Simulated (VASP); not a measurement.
# TaRu (Cmmm) in VASP: single point with r2SCAN

Aim: the single point of TaRu with r2SCAN.

All numbers are computed with VASP 6.6.1; they aren't measurements. Logs are shortened: lines on timing, memory, paths and dates and some standing lists are left out, and cuts for length are marked.

### 1 The cell of the first run

Symmetry: Cmmm, No. 65, orthorhombic system. Conventional cell: a = 3.354 Å, b = 4.747 Å, c = 4.051 Å, α = 90.00°, β = 90.00°, γ = 90.00°. Ta (site symmetry mmm) has 8 Ru at 2.63 to 3.12 Å and 6 Ta at 2.91 to 3.35 Å within 3.5 Å. Within 3.5 Å of Ru (site symmetry mmm) lie 8 Ta at 2.63 to 3.12 Å and 6 Ru at 2.91 to 3.35 Å.

### 2 Single point, r2SCAN

The input, POSCAR:

```
TaRu
1.0
    1.6767840216     -2.3736938769      0.0000000000
    1.6767840216      2.3736938769      0.0000000000
    0.0000000000      0.0000000000      4.0506715963
Ta Ru
1 1
Direct
    0.5000000000      0.5000000000      0.5000000000
    0.0000000000      0.0000000000      0.0000000000
```

The input, INCAR.step1:

```
PREC = Accurate ; ENCUT = 520
ISMEAR = 0 ; SIGMA = 0.15
LREAL = F ; LASPH = T
NELM = 60 ; NBANDS = 20
GGA = PE ; ALGO = Normal
EDIFF = 1E-4 ; LWAVE = T
LCHARG = F
```

The input, INCAR.step2:

```
PREC = Accurate ; ENCUT = 520
EDIFF = 1E-6 ; ISMEAR = 0
SIGMA = 0.15 ; LREAL = F
LASPH = T ; NELM = 60
ALGO = Normal ; ISIF = 2
LWAVE = F ; LCHARG = F
METAGGA = R2SCAN ; LMIXTAU = T
NBANDS = 20 ; ISTART = 1
```

The input, KPOINTS:

```
Automatic mesh
0
Gamma
  20 20 12
```

Potentials or basis: VASP PAW PBE potentials, release 64 (Ta_pv, Ru_pv).

Command:

```console
$ cat potpaw_PBE.64/Ta_pv/POTCAR potpaw_PBE.64/Ru_pv/POTCAR > POTCAR
$ cp INCAR.step1 INCAR
$ mpirun -np 1 vasp_std > vasp.out
$ cp INCAR.step2 INCAR
$ mpirun -np 1 vasp_std > vasp.out
```

OUTCAR:

```text
PREC = Accurate
   ENCUT = 520
   EDIFF = 1E-6
   ISMEAR = 0
   LREAL = F
   LASPH = T
   NELM = 60
   ISIF = 2
   METAGGA = R2SCAN
   ISTART = 1

 ion  position               nearest neighbor table
   1  0.500  0.500  0.500-   2 2.63   2 2.63   2 2.63   2 2.63   2 3.12   2 3.12   2 3.12   2 3.12

   2  0.000  0.000  0.000-   1 2.63   1 2.63   1 2.63   1 2.63   1 3.12   1 3.12   1 3.12   1 3.12

  LATTYP: Found a base centered orthorhombic cell.
 ALAT       =     3.3535680432
 B/A-ratio  =     1.4156229105
 C/A-ratio  =     1.2078692140

  Lattice vectors:

 A1 = (   1.6767840216,  -2.3736938769,   0.0000000000)
 A2 = (   1.6767840216,   2.3736938769,   0.0000000000)
 A3 = (   0.0000000000,   0.0000000000,   4.0506715963)

Analysis of symmetry for initial positions (statically):
=====================================================================
 Subroutine PRICEL returns:
 Original cell was already a primitive cell.

 Routine SETGRP: Setting up the symmetry group for a
 base centered orthorhombic supercell.

 Subroutine GETGRP returns: Found  8 space group operations
 (whereof  8 operations were pure point group operations)
 out of a pool of  8 trial point group operations.

The static configuration has the point symmetry D_2h.

Analysis of symmetry for dynamics (positions and initial velocities):
=====================================================================
 Subroutine PRICEL returns:
 Original cell was already a primitive cell.

 Routine SETGRP: Setting up the symmetry group for a
 base centered orthorhombic supercell.

 Subroutine GETGRP returns: Found  8 space group operations
 (whereof  8 operations were pure point group operations)
 out of a pool of  8 trial point group operations.

The dynamic configuration has the point symmetry D_2h.

 Subroutine INISYM returns: Found  8 space group operations
 (whereof  8 operations are pure point group operations),
 and found     1 'primitive' translations

----------------------------------------------------------------------------------------

                                     Primitive cell

  volume of cell :      32.2447

  direct lattice vectors                    reciprocal lattice vectors
[... 76 lines left out ...]
   NGXF,Y,Z  is equivalent  to a cutoff of  27.46, 27.46, 24.62 a.u.
 SYSTEM =  unknown system
   PREC   = accura    normal or accurate (medium, high low for compatibility)
   ISTART =      1    job   : 0-new  1-cont  2-samecut
   ICHARG =      0    charge: 1-file 2-atom 10-const
   ISPIN  =      1    spin polarized calculation?
   LNONCOLLINEAR =      F non collinear calculations
   LSORBIT =      F    spin-orbit coupling
   LASPH  =      T    aspherical Exc in radial PAW
   ENCUT  =  520.0 eV  38.22 Ry    6.18 a.u.   5.40  5.40  7.53*2*pi/ulx,y,z
   NELM   =     60;   NELMIN=  2; NELMDL=  0     # of ELM steps
   EDIFF  = 0.1E-05   stopping-criterion for ELM
   LREAL  =      F    real-space projection
   EDIFFG = 0.1E-04   stopping-criterion for IOM
   NSW    =      0    number of steps for IOM
   IBRION =     -1    ionic relax: 0-MD 1-quasi-New 2-CG
   NFREE  =      0    steps in history (QN), initial steepest desc. (CG)
   ISIF   =      2    stress and relaxation
   ISYM   =      2    0-nonsym 1-usesym 2-fastsym
   POTIM  = 0.5000    time-step for ionic-motion
   TEBEG  =    0.0;   TEEND  =   0.0 temperature during run
   PSTRESS=    0.0 pullay stress
   NELECT =      25.0000    total number of electrons
   NUPDOWN=      -1.0000    fix difference up-down
   EMIN   =  10.00;   EMAX   =-10.00  energy-range for DOS
   EFERMI =   0.00;   METHOD = LEGACY
   ISMEAR =     0;   SIGMA  =   0.15  broadening in eV -4-tet -1-fermi 0-gaus
   EFERMI_NEDOS =   21; number of points for ismear=-14 and -15
   IALGO  =     38    algorithm
   IMIX   =      4    mixing-type and parameters
     AMIX     =   0.40;   BMIX     =  1.00
     AMIX_MAG =   1.60;   BMIX_MAG =  1.00
  volume/ion in A,a.u.               =      16.12       108.80
  Fermi-wavevector in a.u.,A,eV,Ry     =   1.503956  2.842065 30.774807  2.261884
  Thomas-Fermi vector in A             =   2.614999
   LORBIT       =      0    0 simple, 1 ext, 2 COOP (PROOUT), +10 PAW based schemes
   METAGGA = R2SCAN    functional components
   LHFCALC =     F    Hartree Fock is set to
   AEXX    =    0.0000 exact exchange contribution
   IVDW    =     0    specifies the selected vdW correction
   LEPSILON=     F    determine dielectric tensor
   LRPA    =     F    only Hartree local field effects (RPA)
 non-spin polarized calculation
 Gauss-broadening in eV      SIGMA  =   0.15
  energy-cutoff  :      520.00
  volume of cell :       32.24
 maximum number of plane-waves:       889
 NGX is ok and might be reduce to    24
   NGX = 11   NGY = 11   NGZ = 15

 number of electron      25.0000008 magnetization

 Free energy of the ion-electron system (eV)
  ---------------------------------------------------
  ext. energy  EPLUGINS =         0.00000000
  ---------------------------------------------------
  free energy    TOTEN  =       -74.31095317 eV

  energy without entropy =      -74.28796761  energy(sigma->0) =      -74.29946039

 E-fermi :   8.6417     XC(G=0): -14.3324

 val. band max:        8.6416756685   @ k =  -0.2500   0.1000   0.2500
 cond. band min:       8.6417475687   @ k =   0.1500  -0.0000   0.0000
 fundamental gap:      0.0000719002
 Fermi energy:         8.6416950669

 k-point     1 :       0.0000    0.0000    0.0000
  band No.  band energies     occupation
      1     -35.5669      2.00000
      2     -35.3101      2.00000
      3     -35.1648      2.00000
      4     -27.1697      2.00000
      5     -26.7981      2.00000
      6     -26.6768      2.00000
[... 541 lines left out ...]
     19      17.6453      0.00000
     20      19.6122      0.00000

 [... further k-points ...]
[... 5 lines left out ...]
  --------------------------------------------------------------------------------------
  -------------------------------------------------------------------------------------
  Total       -0.0863797     -1.4914863     -0.1620782      0.0000000      0.0000000      0.0000000
  in kB       -4.2920343    -74.1090043     -8.0533438      0.0000000      0.0000000      0.0000000
  external PRESSURE =     -28.8181275 kB  Pullay stress =       0.0000000 kB

 VOLUME and BASIS-vectors are now :
 -----------------------------------------------------------------------------
  energy-cutoff  :      520.00
  volume of cell :       32.24
      direct lattice vectors                 reciprocal lattice vectors
     1.676784022 -2.373693877  0.000000000     0.298189864 -0.210642158  0.000000000
     1.676784022  2.373693877  0.000000000     0.298189864  0.210642158  0.000000000
     0.000000000  0.000000000  4.050671596     0.000000000  0.000000000  0.246872642

 POSITION                                       TOTAL-FORCE (eV/Angst)
 -----------------------------------------------------------------------------------
      1.67678      0.00000      2.02534        -0.000000     -0.000000      0.000000
      0.00000      0.00000      0.00000         0.000000      0.000000      0.000000
 -----------------------------------------------------------------------------------
    total drift:                                0.000000     -0.000000      0.000000

  FREE ENERGIE OF THE ION-ELECTRON SYSTEM (eV)
  ---------------------------------------------------
  free  energy   TOTEN  =       -74.3109531714 eV

  energy  without entropy=      -74.2879676106  energy(sigma->0) =      -74.29946039
```

OSZICAR.step1:

```text
N       E                     dE             d eps       ncg     rms          rms(c)
DAV:   1     0.229559521521E+03    0.22956E+03   -0.14181E+04 31096   0.128E+03
DAV:   2    -0.166530884416E+02   -0.24621E+03   -0.24075E+03 33880   0.396E+02
DAV:   3    -0.223146939482E+02   -0.56616E+01   -0.55981E+01 36360   0.616E+01
DAV:   4    -0.223583328388E+02   -0.43639E-01   -0.43586E-01 36384   0.547E+00
DAV:   5    -0.223591408462E+02   -0.80801E-03   -0.80785E-03 38500   0.633E-01    0.177E+01
DAV:   6    -0.215427476326E+02    0.81639E+00   -0.21707E+00 35528   0.120E+01    0.739E+00
DAV:   7    -0.216434012777E+02   -0.10065E+00   -0.40189E+00 34576   0.909E+00    0.556E+00
DAV:   8    -0.212989040473E+02    0.34450E+00   -0.19327E+00 35520   0.721E+00    0.828E-01
DAV:   9    -0.212961362859E+02    0.27678E-02   -0.24100E-02 36492   0.111E+00    0.200E-01
DAV:  10    -0.212961192636E+02    0.17022E-04   -0.55079E-04 38268   0.192E-01
   1 F= -.21296119E+02 E0= -.21283993E+02  d E =-.242533E-01
```

Run time: 7.4 min. Hardware: 1 thread of Intel Xeon 6975P-C (Granite Rapids), shared host; peak memory 0.57 GiB.

Results:

```yaml
Free_energy: -74.3110 eV
Pressure: -2.9 GPa
Band_gap_on_the_k_mesh: zero (an odd number of electrons rules out a gap without spin polarisation)
```

Stress tensor (GPa, compression positive):
```
-0.43  0.00  0.00
 0.00 -7.41  0.00
 0.00  0.00 -0.81
```

Levels at points of the mesh, in eV from the Fermi level:
```
           k point  band 9  band 10  band 11  band 12  band 13  band 14  band 15  band 16  band 17  band 18
(0.00, 0.00, 0.00)   -3.87    -3.18    -1.82    -0.45    -0.05     1.35     2.97     3.78     3.89     6.36
(0.50, 0.00, 0.00)   -3.16    -2.93    -1.78    -1.58    -0.91    -0.14     2.84     3.37     3.87     7.92
(0.50, 0.50, 0.00)   -5.25    -4.59     0.16     0.99     2.16     3.45     4.30     5.71     6.40     7.51
(0.00, 0.00, 0.50)   -3.06    -1.81    -1.38    -1.28    -0.86    -0.68     0.51     2.16     2.56     3.19
(0.50, 0.00, 0.50)   -3.52    -3.27    -0.46     0.81     0.83     0.99     2.34     3.75     4.20     6.30
(0.50, 0.50, 0.50)   -3.72    -3.10    -2.32    -1.13    -0.03     1.07     2.10     6.24     7.04     7.76
```

Caveat: the stress differs along the axes, from -7 to -0 GPa; the PAW data sets were made with another functional, which shifts forces and pressure a little; spin-orbit coupling is left out, which moves the levels of the heavy elements.
